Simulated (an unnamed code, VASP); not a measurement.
# Cross-check of BaO between VASP and the unnamed code, part 2 of 2

Wanted: the spread between two codes on one cell, functional and k mesh. The cell is taken from a series of runs on this material, whose earlier steps may have relaxed, scaled, displaced or heated it; both programs get it as it stands.

VASP 6.6.1 and the unnamed code.

So far: Starting point; VASP: relaxation of cell and atoms, LDA, spin-orbit coupling.

### 3. The unnamed code: relaxation of cell and atoms, LDA, spin-orbit coupling

Level of this step: the unnamed code beside VASP: Kohn-Sham DFT, plane waves, LDA, spin-orbit coupling (unnamed code).

The unnamed code runs on its fully relativistic PAW (standard-fr) files.

The same cell, functional (in two slightly different forms) and mesh now go to the unnamed code, which takes its cutoff from its data sets.

input.yaml reads:

```yaml
crystal:
  lattice:
    - [0.0, 2.7170090066, 2.7170090066]
    - [2.7170090066, 0.0, 2.7170090066]
    - [2.7170090066, 2.7170090066, 0.0]
  atoms:
    - { symbol: Ba, position: [0.0, 0.0, 0.0] }
    - { symbol: O, position: [0.5, 0.5, 0.5] }
kpoints:
  mp_grid: { grid: [9, 9, 9] }
hamiltonian:
  xc: lda
  pseudopotentials: { kind: paw_fr }
scf:
  occupations: { method: fixed }
output:
  forces: true
  stress: true
  eigenvalues: true
magnetization:
  noncollinear: true
  spin_orbit: true
relax:
  adjacent_minimum: "off"
  f_tol: 0.001
  max_steps: 60
  cell: { stress_tol: 0.01 }
```

Started as:

```console
$ dft run input.yaml --threads 16 --pin off --max-ram 30720MiB --backend cpu --events-out ev --progress --plain --runs-dir out
```

Numbers of over 12 decimals in the logs are rounded to 6 here.

The log of the run:

```text
Engine: dft, aarch64-unknown-linux-gnu
Pseudopotentials: kind: paw_fr
Pseudopotential: Ba, paw_fr, valence charge 10, recommended cutoff 420 eV (normal), Ba.paw#standard-fr
Pseudopotential: O, paw_fr, valence charge 6, recommended cutoff 420 eV (normal), O.paw#standard-fr
Functional definition: SPW92
  exchange = slater_x
  correlation = pw_c
non-collinear run that drives no moment, with spin-orbit: no starting moment large enough to seed its density (crystal.atoms[].spin), no starting occupations that ask for one, no magnetisation constraint and no magnetic field, so the semilocal B_xc is pinned to zero
Crystal: 2 atoms, lattice volume = 40.115 Å³
Basis set: ecut = 420 eV, 749 PW (Γ)
Bands: 24, of which v1, the nominal top of the filled ones, is band 16 counted from 1 (15 counted from 0)
Symmetry: 48 space group operations + 48 with time reversal
Magnetic group: BNS 225.117 (UNI 1619), of the structure as read, at distance tolerance 3.4e-5 Å
k-points: 35 of 729
Projection manifold: j_resolved (fully-relativistic pseudo-atomic orbitals)
Non-local potential: Ba, projectors of the file, l = 0: 3, l = 1: 4, l = 2: 4, l = 3: 4
Non-local potential: O, projectors of the file, l = 0: 2, l = 1: 4, l = 2: 2
PAW form: soft (Blöchl's): semilocal exchange-correlation on the pseudo side does not see the compensation charge
PAW frozen core: Ba, regenerated for the run's functional, and the local potential with it (the file was generated under x = pbe(κ = 0.804, μ = 0.219515), c = pbe(β = 0.066725))
PAW frozen core: O, regenerated for the run's functional, and the local potential with it (the file was generated under x = pbe(κ = 0.804, μ = 0.219515), c = pbe(β = 0.066725))
PAW one-centre angular grid: Ba, 194 points (default); XC on 64 Gauss nodes
PAW one-centre angular grid: O, 110 points (default); XC on 64 Gauss nodes
Initial density: superposition of atomic densities (chi_scale 0.1, normalization cell, long waves kept (reshape's long-wave potential 0.00 eV rms))
Initial wavefunctions: pseudopotential atomic-orbital guess
Functional: x = slater, c = lda
SCF iter   1: F=—  HF=-6342.881966 eV  |F-HF|=—  |Δ(HF+E_count)|=         —  Δρ=1.02e-1  dr2=3.67e0  dr2_m=0.00e0 (ungated)  ethr=3.10e-3  |M|=0.00e0 ∫|m|=0.00e0 μB  |m|>n=0.0e0 m-floor=0.0e0 τ_xc=0.0e0  β_m=0.30  ⟨swp⟩=5.7  Hψ=2071  notcnv=0  defer=132
preconditioner: auto → none  [insulator: Δε(μ)=0.615 eV  Ē_g=13.101 eV  n_scr=14 (ndim 8)  ℏωp=21.9 eV  f_vac=0.000  ε∞_Penn≈3.8]
SCF iter   2: F=—  HF=-6342.307713 eV  |F-HF|=—  |Δ(HF+E_count)|=   5.74e-1  Δρ=3.42e-2  dr2=6.50e-1  dr2_m=0.00e0 (ungated)  ethr=3.10e-3  |M|=0.00e0 ∫|m|=0.00e0 μB  |m|>n=0.0e0 m-floor=0.0e0 τ_xc=0.0e0  β_m=0.27  ⟨swp⟩=4.0  Hψ=1066  notcnv=0  defer=134
SCF iter   3: F=—  HF=-6342.191311 eV  |F-HF|=—  |Δ(HF+E_count)|=   1.16e-1  Δρ=1.51e-2  dr2=1.05e-1  dr2_m=0.00e0 (ungated)  ethr=3.10e-3  |M|=0.00e0 ∫|m|=0.00e0 μB  |m|>n=0.0e0 m-floor=0.0e0 τ_xc=0.0e0  β_m=0.58  ⟨swp⟩=2.3  Hψ=541  notcnv=0  defer=132
SCF iter   4: F=—  HF=-6342.197036 eV  |F-HF|=—  |Δ(HF+E_count)|=   5.72e-3  Δρ=5.32e-3  dr2=1.44e-2  dr2_m=0.00e0 (ungated)  ethr=6.59e-4  |M|=0.00e0 ∫|m|=0.00e0 μB  |m|>n=0.0e0 m-floor=0.0e0 τ_xc=0.0e0  β_m=0.56  ⟨swp⟩=3.3  Hψ=729  notcnv=0  defer=134
SCF iter   5: F=—  HF=-6342.194105 eV  |F-HF|=—  |Δ(HF+E_count)|=   2.93e-3  Δρ=7.57e-4  dr2=1.94e-4  dr2_m=0.00e0 (ungated)  ethr=8.98e-5  |M|=0.00e0 ∫|m|=0.00e0 μB  |m|>n=0.0e0 m-floor=0.0e0 τ_xc=0.0e0  β_m=0.78  ⟨swp⟩=2.5  Hψ=552  notcnv=0  defer=142
SCF iter   6: F=—  HF=-6342.194064 eV  |F-HF|=—  |Δ(HF+E_count)|=   4.08e-5  Δρ=8.71e-5  dr2=5.39e-6  dr2_m=0.00e0 (ungated)  ethr=1.21e-6  |M|=0.00e0 ∫|m|=0.00e0 μB  |m|>n=0.0e0 m-floor=0.0e0 τ_xc=0.0e0  β_m=0.80  ⟨swp⟩=2.2  Hψ=550  notcnv=0  defer=138
SCF iter   7: F=—  HF=-6342.194063 eV  |F-HF|=—  |Δ(HF+E_count)|=   1.14e-6  Δρ=3.72e-5  dr2=9.90e-7  dr2_m=0.00e0 (ungated)  ethr=3.37e-8  |M|=0.00e0 ∫|m|=0.00e0 μB  |m|>n=0.0e0 m-floor=0.0e0 τ_xc=0.0e0  β_m=0.90  ⟨swp⟩=2.4  Hψ=618  notcnv=0  defer=140
SCF iter   8: F=-6342.194063 eV  HF=-6342.194063 eV  |F-HF|=3.52e-9  |Δ(HF+E_count)|=   2.43e-7  Δρ=2.81e-6  dr2=4.87e-9  dr2_m=0.00e0 (ungated)  ethr=6.25e-10  |M|=0.00e0 ∫|m|=0.00e0 μB  |m|>n=0.0e0 m-floor=0.0e0 τ_xc=0.0e0  ⟨swp⟩=11.7  Hψ=3319  notcnv=0
SCF 1 converged in 8 iterations: F = -6342.194063 eV  dr2 = 4.87e-9
  greatest PAW one-centre occupation: 0.956 electrons in one spin orbital (limit 2), on the Ba atom at site 0 (counted from 0), in its partial waves of l = 0
relax step   1: F+E_penalty+E_count = -6342.19406285 eV  Δ(F+E_penalty+E_count) = +0.000e0 eV  max|allowed force component| = 3.681e-30 eV/Å  Δτ_max = 0.0000 Å  P = -0.028 GPa  Ω = 40.115 Å³  (8 SCF iters, dr2 threshold 1.00e-7 eV, accepted)
[...]
relax step   2: F+E_penalty+E_count = -6342.19415932 eV  Δ(F+E_penalty+E_count) = -9.648e-5 eV  max|allowed force component| = 1.315e-30 eV/Å  Δτ_max = 0.0000 Å  P = +0.059 GPa  Ω = 40.076 Å³  energy of the carried Pulay correction = +1.003e-4 eV  (5 SCF iters, dr2 threshold 1.97e-9 eV, rejected (line search))
[...]
relax step   3: F+E_penalty+E_count = -6342.19409618 eV  Δ(F+E_penalty+E_count) = -3.334e-5 eV  max|allowed force component| = 1.315e-30 eV/Å  Δτ_max = 0.0000 Å  P = +0.000 GPa  Ω = 40.102 Å³  energy of the carried Pulay correction = +3.225e-5 eV  (6 SCF iters, accepted)
[...]
relax step   4: F+E_penalty+E_count = -6342.19409618 eV  Δ(F+E_penalty+E_count) = -9.095e-13 eV  max|allowed force component| = 2.367e-30 eV/Å  Δτ_max = 0.0000 Å  P = -0.001 GPa  Ω = 40.102 Å³  stress off target by 1.15e-3 GPa  SCF on the basis re-selected at this cell (its energy is not comparable with the rows above)  (4 SCF iters)
basis re-selected at this cell: Δ(F+E_penalty+E_count) = -9.095e-13 eV, ΔP = -0.001 GPa vs the last step (what re-selecting the basis moved, of the pressure what is left beyond the Pulay correction that the steps carried, after the strain that the cell walked since its last selection, with what the two solves' SCF thresholds leave and, on support functions, any second-order correction that the steps lacked; it is no  [...]
SCF converged after 4 iterations
Magnetization: |M| = 0.0000 μB,  M = (+0.0000, +0.0000, +0.0000) μB
Absolute magnetization: 0.0000 μB (∫|m|)
  site 0: m = (+0.0000, +0.0000, +0.0000) μB, |m| = 0.0000 μB  (R = 1.12 Å)
  site 1: m = (+0.0000, +0.0000, +0.0000) μB, |m| = 0.0000 μB  (R = 1.12 Å)
Free energy (F): -6342.194096 eV
Harris-Foulkes:  -6342.194096 eV  (|F-HF|=9.09e-13)
Internal energy: -6342.194096 eV  (E = F + TS)
E sigma→0 (E₀):  -6342.194096 eV
Fermi energy:    9.014118 eV
--- Per-component energies (eV) ---
  E_band       = -8.262016
  E_kinetic    = 345.308978
  E_local      = -539.435926  (includes V_loc(G=0)·N_el)
  E_nonlocal   = 110.143590
  E_hartree    = 191.435834
  E_xc         = -241.632925
  E_vxc        = -231.935826  (∫ρ·V_xc dr)
  E_paw        = -5208.868300  (= ΣΔE_a)
  E_vpaw       = -75.216958  (= ΣTr[D̂ρ^β])
  E_aug_tail   = 0.002461  (compensation charges beyond the density's cutoff)
  E_ewald      = -999.528459
  E_core_change = 0.380652  (= ΣΔE_core)
  E_smearing   = -0.000000  (= −TS)
  E_closure    = 0.000000  (closes the sum)
  Σ components = -6342.194096   (vs F -6342.194096, Δ=0.00e0)
--- Forces (eV/Å), atoms counted from 1 ---
  atom   1  Ba     0.00000000    -0.00000000     0.00000000
  atom   2  O      0.00000000    -0.00000000    -0.00000000
  max |Σ_I F_I| component: 6.84e-30 eV/Å
--- Stress (GPa, compression-positive) ---
       -0.001154      -0.000000      -0.000000
       -0.000000      -0.001154      -0.000000
       -0.000000      -0.000000      -0.001154
  P = ⅓ Tr σ = -0.0012 GPa (-0.012 kbar)
--- Band table (eV; the first three rows and the last of 35) ---
  k-point 0: bands = [... 12 lower, 8.4167, 8.4167, 8.4167, 8.4167, 12.6215, 12.6215, 13.6219, 13.6219, ... 4 higher]
  k-point 1: bands = [... 12 lower, 8.1980, 8.1980, 8.2486, 8.2486, 13.1513, 13.1513, 13.4354, 13.4354, ... 4 higher]
  k-point 2: bands = [... 12 lower, 7.8222, 7.8222, 7.8669, 7.8669, 13.2155, 13.2155, 14.4719, 14.4719, ... 4 higher]
  k-point 34: bands = [... 12 lower, 8.5355, 8.5355, 8.7778, 8.7778, 12.9427, 12.9427, 14.0013, 14.0013, ... 4 higher]
--- Relaxed structure (3 steps of the walk, 2 accepted, 1 SCFs on fresh bases) ---
  F+E_penalty+E_count = -6342.19409618 eV   max|allowed force component| = 2.367e-30 eV/Å   (the final SCF, on the basis selected at the relaxed cell)
  cell:  # Å, volume = 40.1022 Å³
    - [0, 2.716727, 2.716727]
    - [2.716727, 0, 2.716727]
    - [2.716727, 2.716727, 0]
  atoms:
    - { symbol: Ba, position: [0, 0, 0] }
    - { symbol: O, position: [0.5, 0.5, 0.5] }
```

Wall time 5.3 s (16 threads of Arm Neoverse N1, shared host); peak memory 0.74 GiB.

### 4. Side by side

Known differences besides the potentials themselves: spin-orbit coupling enters by fully relativistic files in the unnamed code and inside the spheres in VASP; the two LDA forms differ slightly; fixed occupations in the unnamed code, narrow Gaussian smearing in VASP; the cutoff is 420 eV in the unnamed code and 600 eV in VASP; VASP's log shows a relativistic correction to its local exchange, the unnamed code's none; the unnamed code adds a Pulay correction to the stress that steers its cell, VASP none. Total energies have different zeros and are not compared.

Compared:

```
                                         quantity  unnamed  VASP  difference
                                      volume (Å³)   40.10  41.10     -2.43 %
edge a after relaxation, in the typed setting (Å)   3.842  3.874     -0.82 %
```

### 5. What came out

```yaml
difference_in_volume_relaxation_of_cell_and_atoms_lda_spin_orbit_coupling: -2.4 %
```

**Reading.** The difference in volume is -2.4 % (relaxation of cell and atoms, LDA, spin-orbit coupling), beyond the 1.2 % picked in this series as the mark of a large difference, as far as the stopping tolerances let one tell. What causes the difference of the relaxation of cell and atoms, LDA, spin-orbit coupling pair stays open here. Such differences can come from data sets, numerical settings and the points named under the comparisons, not from the functional's error against experiment.

[Lines on the potential files, build, host, timing and source positions are cut from VASP's logs without a mark.]

[Logs are printed without paths, hosts, clocks, repeated set-up lines and the standing remarks that a program may print on its own settings, such as how far it seeks lower states.]

[Hosts, paths, dates, database ids (printed as entryN), source tags and the programs' standing remarks are cut or masked in the printed files.]

[VASP runs that did not converge can be left out without a line of their own.]
